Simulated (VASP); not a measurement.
# Ga16P15Se (a cell with a defect) in VASP: single point with PBE0

Aim: the single point of Ga16P15Se (a cell with a defect) with PBE0.

Everything below comes from runs of VASP 6.6.1. Logs are shortened: lines on timing, memory, paths and dates and some standing lists are left out, and cuts for length are marked.

## Step 1: The cell of the first run

The cell holds a defect, 32 atoms: a = 9.442 Å, b = 9.442 Å, c = 9.442 Å, α = 109.47°, β = 109.47°, γ = 109.47°.

## Step 2: Single point, PBE0

POSCAR reads:

```
Ga16P15Se
1.0
   -5.4516250000      5.4516250000     -5.4516250000
    5.4516250000      5.4516250000      5.4516250000
    5.4516250000     -5.4516250000     -5.4516250000
Ga P Se
16 15 1
Direct
    0.0000000000      0.0000000000      0.0000000000
    0.0000000000      0.2500000000      0.7500000000
    0.0000000000      0.5000000000      0.5000000000
    0.0000000000      0.7500000000      0.2500000000
    0.2500000000      0.0000000000      0.7500000000
    0.2500000000      0.2500000000      0.5000000000
    0.2500000000      0.5000000000      0.2500000000
    0.2500000000      0.7500000000      0.0000000000
    0.5000000000      0.0000000000      0.5000000000
    0.5000000000      0.2500000000      0.2500000000
    0.5000000000      0.5000000000      0.0000000000
    0.5000000000      0.7500000000      0.7500000000
    0.7500000000      0.0000000000      0.2500000000
    0.7500000000      0.2500000000      0.0000000000
    0.7500000000      0.5000000000      0.7500000000
    0.7500000000      0.7500000000      0.5000000000
    0.0000000000      0.0000000000      0.7500000000
    0.0000000000      0.2500000000      0.5000000000
    0.0000000000      0.5000000000      0.2500000000
    0.0000000000      0.7500000000      0.0000000000
    0.2500000000      0.0000000000      0.5000000000
    0.2500000000      0.2500000000      0.2500000000
    0.2500000000      0.5000000000      0.0000000000
    0.2500000000      0.7500000000      0.7500000000
    0.5000000000      0.0000000000      0.2500000000
    0.5000000000      0.2500000000      0.0000000000
    0.5000000000      0.5000000000      0.7500000000
    0.7500000000      0.0000000000      0.0000000000
    0.7500000000      0.2500000000      0.7500000000
    0.7500000000      0.5000000000      0.5000000000
    0.7500000000      0.7500000000      0.2500000000
    0.5000000000      0.7500000000      0.5000000000
```

INCAR.step1 reads:

```
PREC = Accurate
ENCUT = 400
EDIFF = 1E-5
ISMEAR = -1
SIGMA = 0.01
LREAL = Auto
LASPH = T
NELM = 120
ALGO = Normal
ISIF = 2
LWAVE = T
LCHARG = F
NBANDS = 166
GGA = PE
NELECT = 290.0
GGA_COMPAT = F
```

INCAR.step2 reads:

```
PREC = Accurate
ENCUT = 400
EDIFF = 1E-6
ISMEAR = -1
SIGMA = 0.01
LREAL = Auto
LASPH = T
NELM = 120
ALGO = Normal
ISIF = 2
LWAVE = F
LCHARG = F
GGA = PE
LHFCALC = T
AEXX = 0.25
PRECFOCK = Fast
NBANDS = 166
ISTART = 1
NELECT = 290.0
GGA_COMPAT = F
```

KPOINTS reads:

```
Automatic mesh
0
Gamma
  1 1 1
  0.25 0.25 0.25
```

Potentials or basis: VASP PAW PBE potentials, release 64 (Ga_d, P, Se).

The run is started by

```
> cat potpaw_PBE.64/Ga_d/POTCAR potpaw_PBE.64/P/POTCAR potpaw_PBE.64/Se/POTCAR > POTCAR
> cp INCAR.step1 INCAR
> mpirun -np 1 vasp_std > vasp.out
> cp INCAR.step2 INCAR
> mpirun -np 1 vasp_std > vasp.out
```

OUTCAR:

```text
PREC = Accurate
   ENCUT = 400
   EDIFF = 1E-6
   ISMEAR = -1
   LREAL = Auto
   LASPH = T
   NELM = 120
   ISIF = 2
   GGA = PE
   LHFCALC = T
   AEXX = 0.25
   PRECFOCK = Fast
   ISTART = 1
   NELECT = 290.0

 ion  position               nearest neighbor table
   1  0.000  0.000  0.000-  17 2.36  20 2.36  22 2.36  28 2.36
   2  0.000  0.250  0.750-  17 2.36  18 2.36  23 2.36  29 2.36
   3  0.000  0.500  0.500-  18 2.36  19 2.36  24 2.36  30 2.36
   4  0.000  0.750  0.250-  19 2.36  20 2.36  21 2.36  31 2.36
   5  0.250  0.000  0.750-  17 2.36  21 2.36  24 2.36  26 2.36
   6  0.250  0.250  0.500-  18 2.36  21 2.36  22 2.36  27 2.36
[... 24 lines left out ...]
  31  0.750  0.750  0.250-   4 2.36  11 2.36  13 2.36  16 2.36
  32  0.500  0.750  0.500-   7 2.36   9 2.36  12 2.36  16 2.36

  LATTYP: Found a body centered cubic cell.
 ALAT       =    10.9032500000

  Lattice vectors:

 A1 = (  -5.4516250000,   5.4516250000,  -5.4516250000)
 A2 = (   5.4516250000,   5.4516250000,   5.4516250000)
 A3 = (   5.4516250000,  -5.4516250000,  -5.4516250000)

Analysis of symmetry for initial positions (statically):
=====================================================================
 Subroutine PRICEL returns:
 Original cell was already a primitive cell.

 Routine SETGRP: Setting up the symmetry group for a
 body centered cubic supercell.

 Subroutine GETGRP returns: Found 24 space group operations
 (whereof  2 operations were pure point group operations)
 out of a pool of 48 trial point group operations.

The static configuration has the point symmetry C_1h.
 The point group associated with its full space group is T_d .

Analysis of symmetry for dynamics (positions and initial velocities):
=====================================================================
 Subroutine PRICEL returns:
 Original cell was already a primitive cell.

 Routine SETGRP: Setting up the symmetry group for a
 body centered cubic supercell.

 Subroutine GETGRP returns: Found 24 space group operations
 (whereof  2 operations were pure point group operations)
 out of a pool of 48 trial point group operations.

The dynamic configuration has the point symmetry C_1h.
 The point group associated with its full space group is T_d .

 Subroutine INISYM returns: Found 24 space group operations
 (whereof  2 operations are pure point group operations),
 and found     1 'primitive' translations

----------------------------------------------------------------------------------------

                                     Primitive cell

  volume of cell :     648.0939

  direct lattice vectors                    reciprocal lattice vectors
    -5.451625000  5.451625000 -5.451625000     0.000000000  0.091715773 -0.091715773
     5.451625000  5.451625000  5.451625000     0.091715773  0.091715773  0.000000000
     5.451625000 -5.451625000 -5.451625000     0.091715773  0.000000000 -0.091715773

  length of vectors
     9.442491484  9.442491484  9.442491484     0.129705690  0.129705690  0.129705690

  position of ions in fractional coordinates (direct lattice)
     0.000000000  0.000000000  0.000000000
     0.000000000  0.250000000  0.750000000
     0.000000000  0.500000000  0.500000000
     0.000000000  0.750000000  0.250000000
     0.250000000  0.000000000  0.750000000
     0.250000000  0.250000000  0.500000000
[... 24 lines left out ...]
     0.750000000  0.750000000  0.250000000
     0.500000000  0.750000000  0.500000000

  ion indices of the primitive-cell ions
   primitive index   ion index
                 1           1
                 2           2
                 3           3
                 4           4
                 5           5
                 6           6
[... 24 lines left out ...]
                31          31
                32          32

----------------------------------------------------------------------------------------

 KPOINTS: Automatic mesh

Automatic generation of k-mesh.
 Grid dimensions read from file:
 generate k-points for:    1    1    1

 Generating k-lattice:

  Cartesian coordinates                     Fractional coordinates (reciprocal lattice)
     0.000000000  0.091715773 -0.091715773     1.000000000  0.000000000  0.000000000
     0.091715773  0.091715773  0.000000000     0.000000000  1.000000000  0.000000000
     0.091715773  0.000000000 -0.091715773     0.000000000  0.000000000  1.000000000

  Length of vectors
     0.129705690  0.129705690  0.129705690

  Shift w.r.t. Gamma in fractional coordinates (k-lattice)
     0.250000000  0.250000000  0.250000000

 Subroutine IBZKPT returns following result:
 ===========================================

 Found      1 irreducible k-points:

 Following reciprocal coordinates:
            Coordinates               Weight
  0.250000  0.250000  0.250000      2.000000
   k-points           NKPTS =      1   k-points in BZ     NKDIM =      2   number of bands    NBANDS=    166
   number of dos      NEDOS =    301   number of ions     NIONS =     32
   total plane-waves  NPLWV = 262144
   dimension x,y,z NGX =    64 NGY =   64 NGZ =   64
   dimension x,y,z NGXF=   128 NGYF=  128 NGZF=  128
   ions per type =              16  15   1
   NGX,Y,Z   is equivalent  to a cutoff of  11.27, 11.27, 11.27 a.u.
   NGXF,Y,Z  is equivalent  to a cutoff of  22.54, 22.54, 22.54 a.u.
 SYSTEM =  unknown system
   PREC   = accura    normal or accurate (medium, high low for compatibility)
   ISTART =      1    job   : 0-new  1-cont  2-samecut
   ICHARG =      0    charge: 1-file 2-atom 10-const
   ISPIN  =      1    spin polarized calculation?
   LNONCOLLINEAR =      F non collinear calculations
   LSORBIT =      F    spin-orbit coupling
   LASPH  =      T    aspherical Exc in radial PAW
   ENCUT  =  400.0 eV  29.40 Ry    5.42 a.u.  15.40 15.40 15.40*2*pi/ulx,y,z
   NELM   =    120;   NELMIN=  2; NELMDL=  0     # of ELM steps
   EDIFF  = 0.1E-05   stopping-criterion for ELM
   LREAL  =      T    real-space projection
   EDIFFG = 0.1E-04   stopping-criterion for IOM
   NSW    =      0    number of steps for IOM
   IBRION =     -1    ionic relax: 0-MD 1-quasi-New 2-CG
   NFREE  =      0    steps in history (QN), initial steepest desc. (CG)
   ISIF   =      2    stress and relaxation
   ISYM   =      3    0-nonsym 1-usesym 2-fastsym
   POTIM  = 0.5000    time-step for ionic-motion
   TEBEG  =    0.0;   TEEND  =   0.0 temperature during run
   PSTRESS=    0.0 pullay stress
   NELECT =     290.0000    total number of electrons
   NUPDOWN=      -1.0000    fix difference up-down
   EMIN   =  10.00;   EMAX   =-10.00  energy-range for DOS
   EFERMI =   0.00;   METHOD = LEGACY
   ISMEAR =    -1;   SIGMA  =   0.01  broadening in eV -4-tet -1-fermi 0-gaus
   EFERMI_NEDOS =   21; number of points for ismear=-14 and -15
   IALGO  =     38    algorithm
   IMIX   =      1    mixing-type and parameters
     AMIX     =   0.40;   BMIX     =  1.00
     AMIX_MAG =   1.60;   BMIX_MAG =  1.00
  volume/ion in A,a.u.               =      20.25       136.67
  Fermi-wavevector in a.u.,A,eV,Ry     =   1.252165  2.366249 21.332805  1.567917
  Thomas-Fermi vector in A             =   2.386078
   LORBIT       =      0    0 simple, 1 ext, 2 COOP (PROOUT), +10 PAW based schemes
   GGA     = PE    functional components
   LHFCALC =     T    Hartree Fock is set to
   PRECFOCK=fast      Normal, Fast or Accurate (Low or Medium for compatibility)
   ENCUT4O =  -1.0   cutoff for four orbital integrals eV
   NKREDX  =     1    reduce k-point grid by
   NKREDY  =     1    reduce k-point grid by
   NKREDZ  =     1    reduce k-point grid by
   AEXX    =    0.2500 exact exchange contribution
   HFSCREEN=    0.0000 screening length (either q_TF or 0.3 A-1)
   HFSCREENC=   0.0000 screening length for correlation (either q_TF or 0.3 A-1)
   ENCUTFOCK=  -1.0 apply spherical cutoff to Coloumb kernel
   IVDW    =     0    specifies the selected vdW correction
   LEPSILON=     F    determine dielectric tensor
   LRPA    =     F    only Hartree local field effects (RPA)
 non-spin polarized calculation
  energy-cutoff  :      400.00
  volume of cell :      648.09
 maximum number of plane-waves:     11800
 NGX is ok and might be reduce to    64
  NGX = 32; NGY = 32; NGZ = 32

 number of electron     290.0000373 magnetization

 Free energy of the ion-electron system (eV)
  ---------------------------------------------------
  ext. energy  EPLUGINS =         0.00000000
  ---------------------------------------------------
  free energy    TOTEN  =      -176.05293739 eV

  energy without entropy =     -176.05293739  energy(sigma->0) =     -176.05293739

 E-fermi :   6.5006     XC(G=0):  -7.8093

 val. band max:        6.1816354759   @ k =   0.2500   0.2500   0.2500
 cond. band min:       7.5851354630   @ k =   0.2500   0.2500   0.2500
 fundamental gap:      1.4034999871
 Fermi energy:         6.5005561589

 k-point     1 :       0.2500    0.2500    0.2500
  band No.  band energies     occupation
      1     -13.6779      2.00000
      2     -13.3198      2.00000
      3     -13.3198      2.00000
      4     -13.3198      2.00000
      5     -13.3054      2.00000
      6     -13.3054      2.00000
[... 149 lines left out ...]
    156       7.7898      0.00000
    157       7.7898      0.00000
 [bands above 157 left out]

------------------------ aborting loop because EDIFF is reached ----------------------------------------

  FORCE on cell =-STRESS in cart. coord.  units (eV):
  Direction    XX          YY          ZZ          XY          YZ          ZX
  --------------------------------------------------------------------------------------
  -------------------------------------------------------------------------------------
  Total       19.2991842     19.2991842     19.2991842      0.0000000      0.0000000     -0.0000000
  in kB       47.7102419     47.7102419     47.7102419      0.0000000      0.0000000     -0.0000000
  external PRESSURE =      47.7102419 kB  Pullay stress =       0.0000000 kB

 VOLUME and BASIS-vectors are now :
 -----------------------------------------------------------------------------
  energy-cutoff  :      400.00
  volume of cell :      648.09
      direct lattice vectors                 reciprocal lattice vectors
    -5.451625000  5.451625000 -5.451625000     0.000000000  0.091715773 -0.091715773
     5.451625000  5.451625000  5.451625000     0.091715773  0.091715773  0.000000000
     5.451625000 -5.451625000 -5.451625000     0.091715773  0.000000000 -0.091715773

 POSITION                                       TOTAL-FORCE (eV/Angst)
 -----------------------------------------------------------------------------------
      0.00000      0.00000      0.00000        -0.052297     -0.052297     -0.145540
      5.45162     -2.72581     -2.72581        -0.052297      0.145540      0.052297
      5.45162      0.00000      0.00000        -0.052297     -0.145540     -0.052297
      5.45162      2.72581      2.72581        -0.052297      0.052297      0.145540
      2.72581     -2.72581     -5.45162         0.145540      0.052297     -0.052297
      2.72581      0.00000     -2.72581         0.052297     -0.145540      0.052297
[... 24 lines left out ...]
      1.36291      6.81453     -1.36291        -0.001085      0.001085     -0.101669
      4.08872      4.08872     -1.36291        -0.000000     -0.000000     -0.000000
 -----------------------------------------------------------------------------------
    total drift:                               -0.000172     -0.000391     -0.000098

  FREE ENERGIE OF THE ION-ELECTRON SYSTEM (eV)
  ---------------------------------------------------
  free  energy   TOTEN  =      -176.0529373906 eV

  energy  without entropy=     -176.0529373906  energy(sigma->0) =     -176.05293739
```

Wall time 48 min (1 thread of Intel Xeon 8259CL, shared host); peak memory 0.7 GiB.

What came out:

```
Free energy   : -176.0529 eV
Largest force : 1.646 eV/Å
```

Forces in eV/Å, atoms in the order of the input:
```
Ga  -0.052 -0.052 -0.146
Ga  -0.052  0.146  0.052
Ga  -0.052 -0.146 -0.052
Ga  -0.052  0.052  0.146
Ga   0.146  0.052 -0.052
Ga   0.052 -0.146  0.052
Ga  -0.950 -0.950  0.950
Ga   0.052 -0.052  0.146
Ga   0.950  0.950  0.950
Ga  -0.146  0.052  0.052
Ga  -0.146 -0.052 -0.052
Ga   0.950 -0.950 -0.950
Ga   0.052  0.146 -0.052
Ga   0.146 -0.052  0.052
Ga   0.052  0.052 -0.146
Ga  -0.950  0.950 -0.950
P   -0.102  0.001 -0.001
P    0.000  0.000  0.000
P   -0.102 -0.001  0.001
P    0.000  0.000  0.000
P    0.001  0.102  0.001
P   -0.001 -0.001  0.102
P   -0.001 -0.102  0.001
P    0.001 -0.001 -0.102
P    0.102  0.001  0.001
P    0.000  0.000  0.000
P    0.102 -0.001 -0.001
P    0.001 -0.102 -0.001
P    0.001  0.001  0.102
P   -0.001  0.102 -0.001
P   -0.001  0.001 -0.102
Se   0.000  0.000  0.000
```

Caveat: the k points lie up to 0.81 Å⁻¹ apart, too coarse for converged energies, forces and pressures; the cell carries a net charge on a neutralising background, which shifts energy and pressure; the cell is charged against a uniform background, so pressure and absolute levels hang on convention; the PAW data sets were made with another functional, which shifts forces and pressure a little.
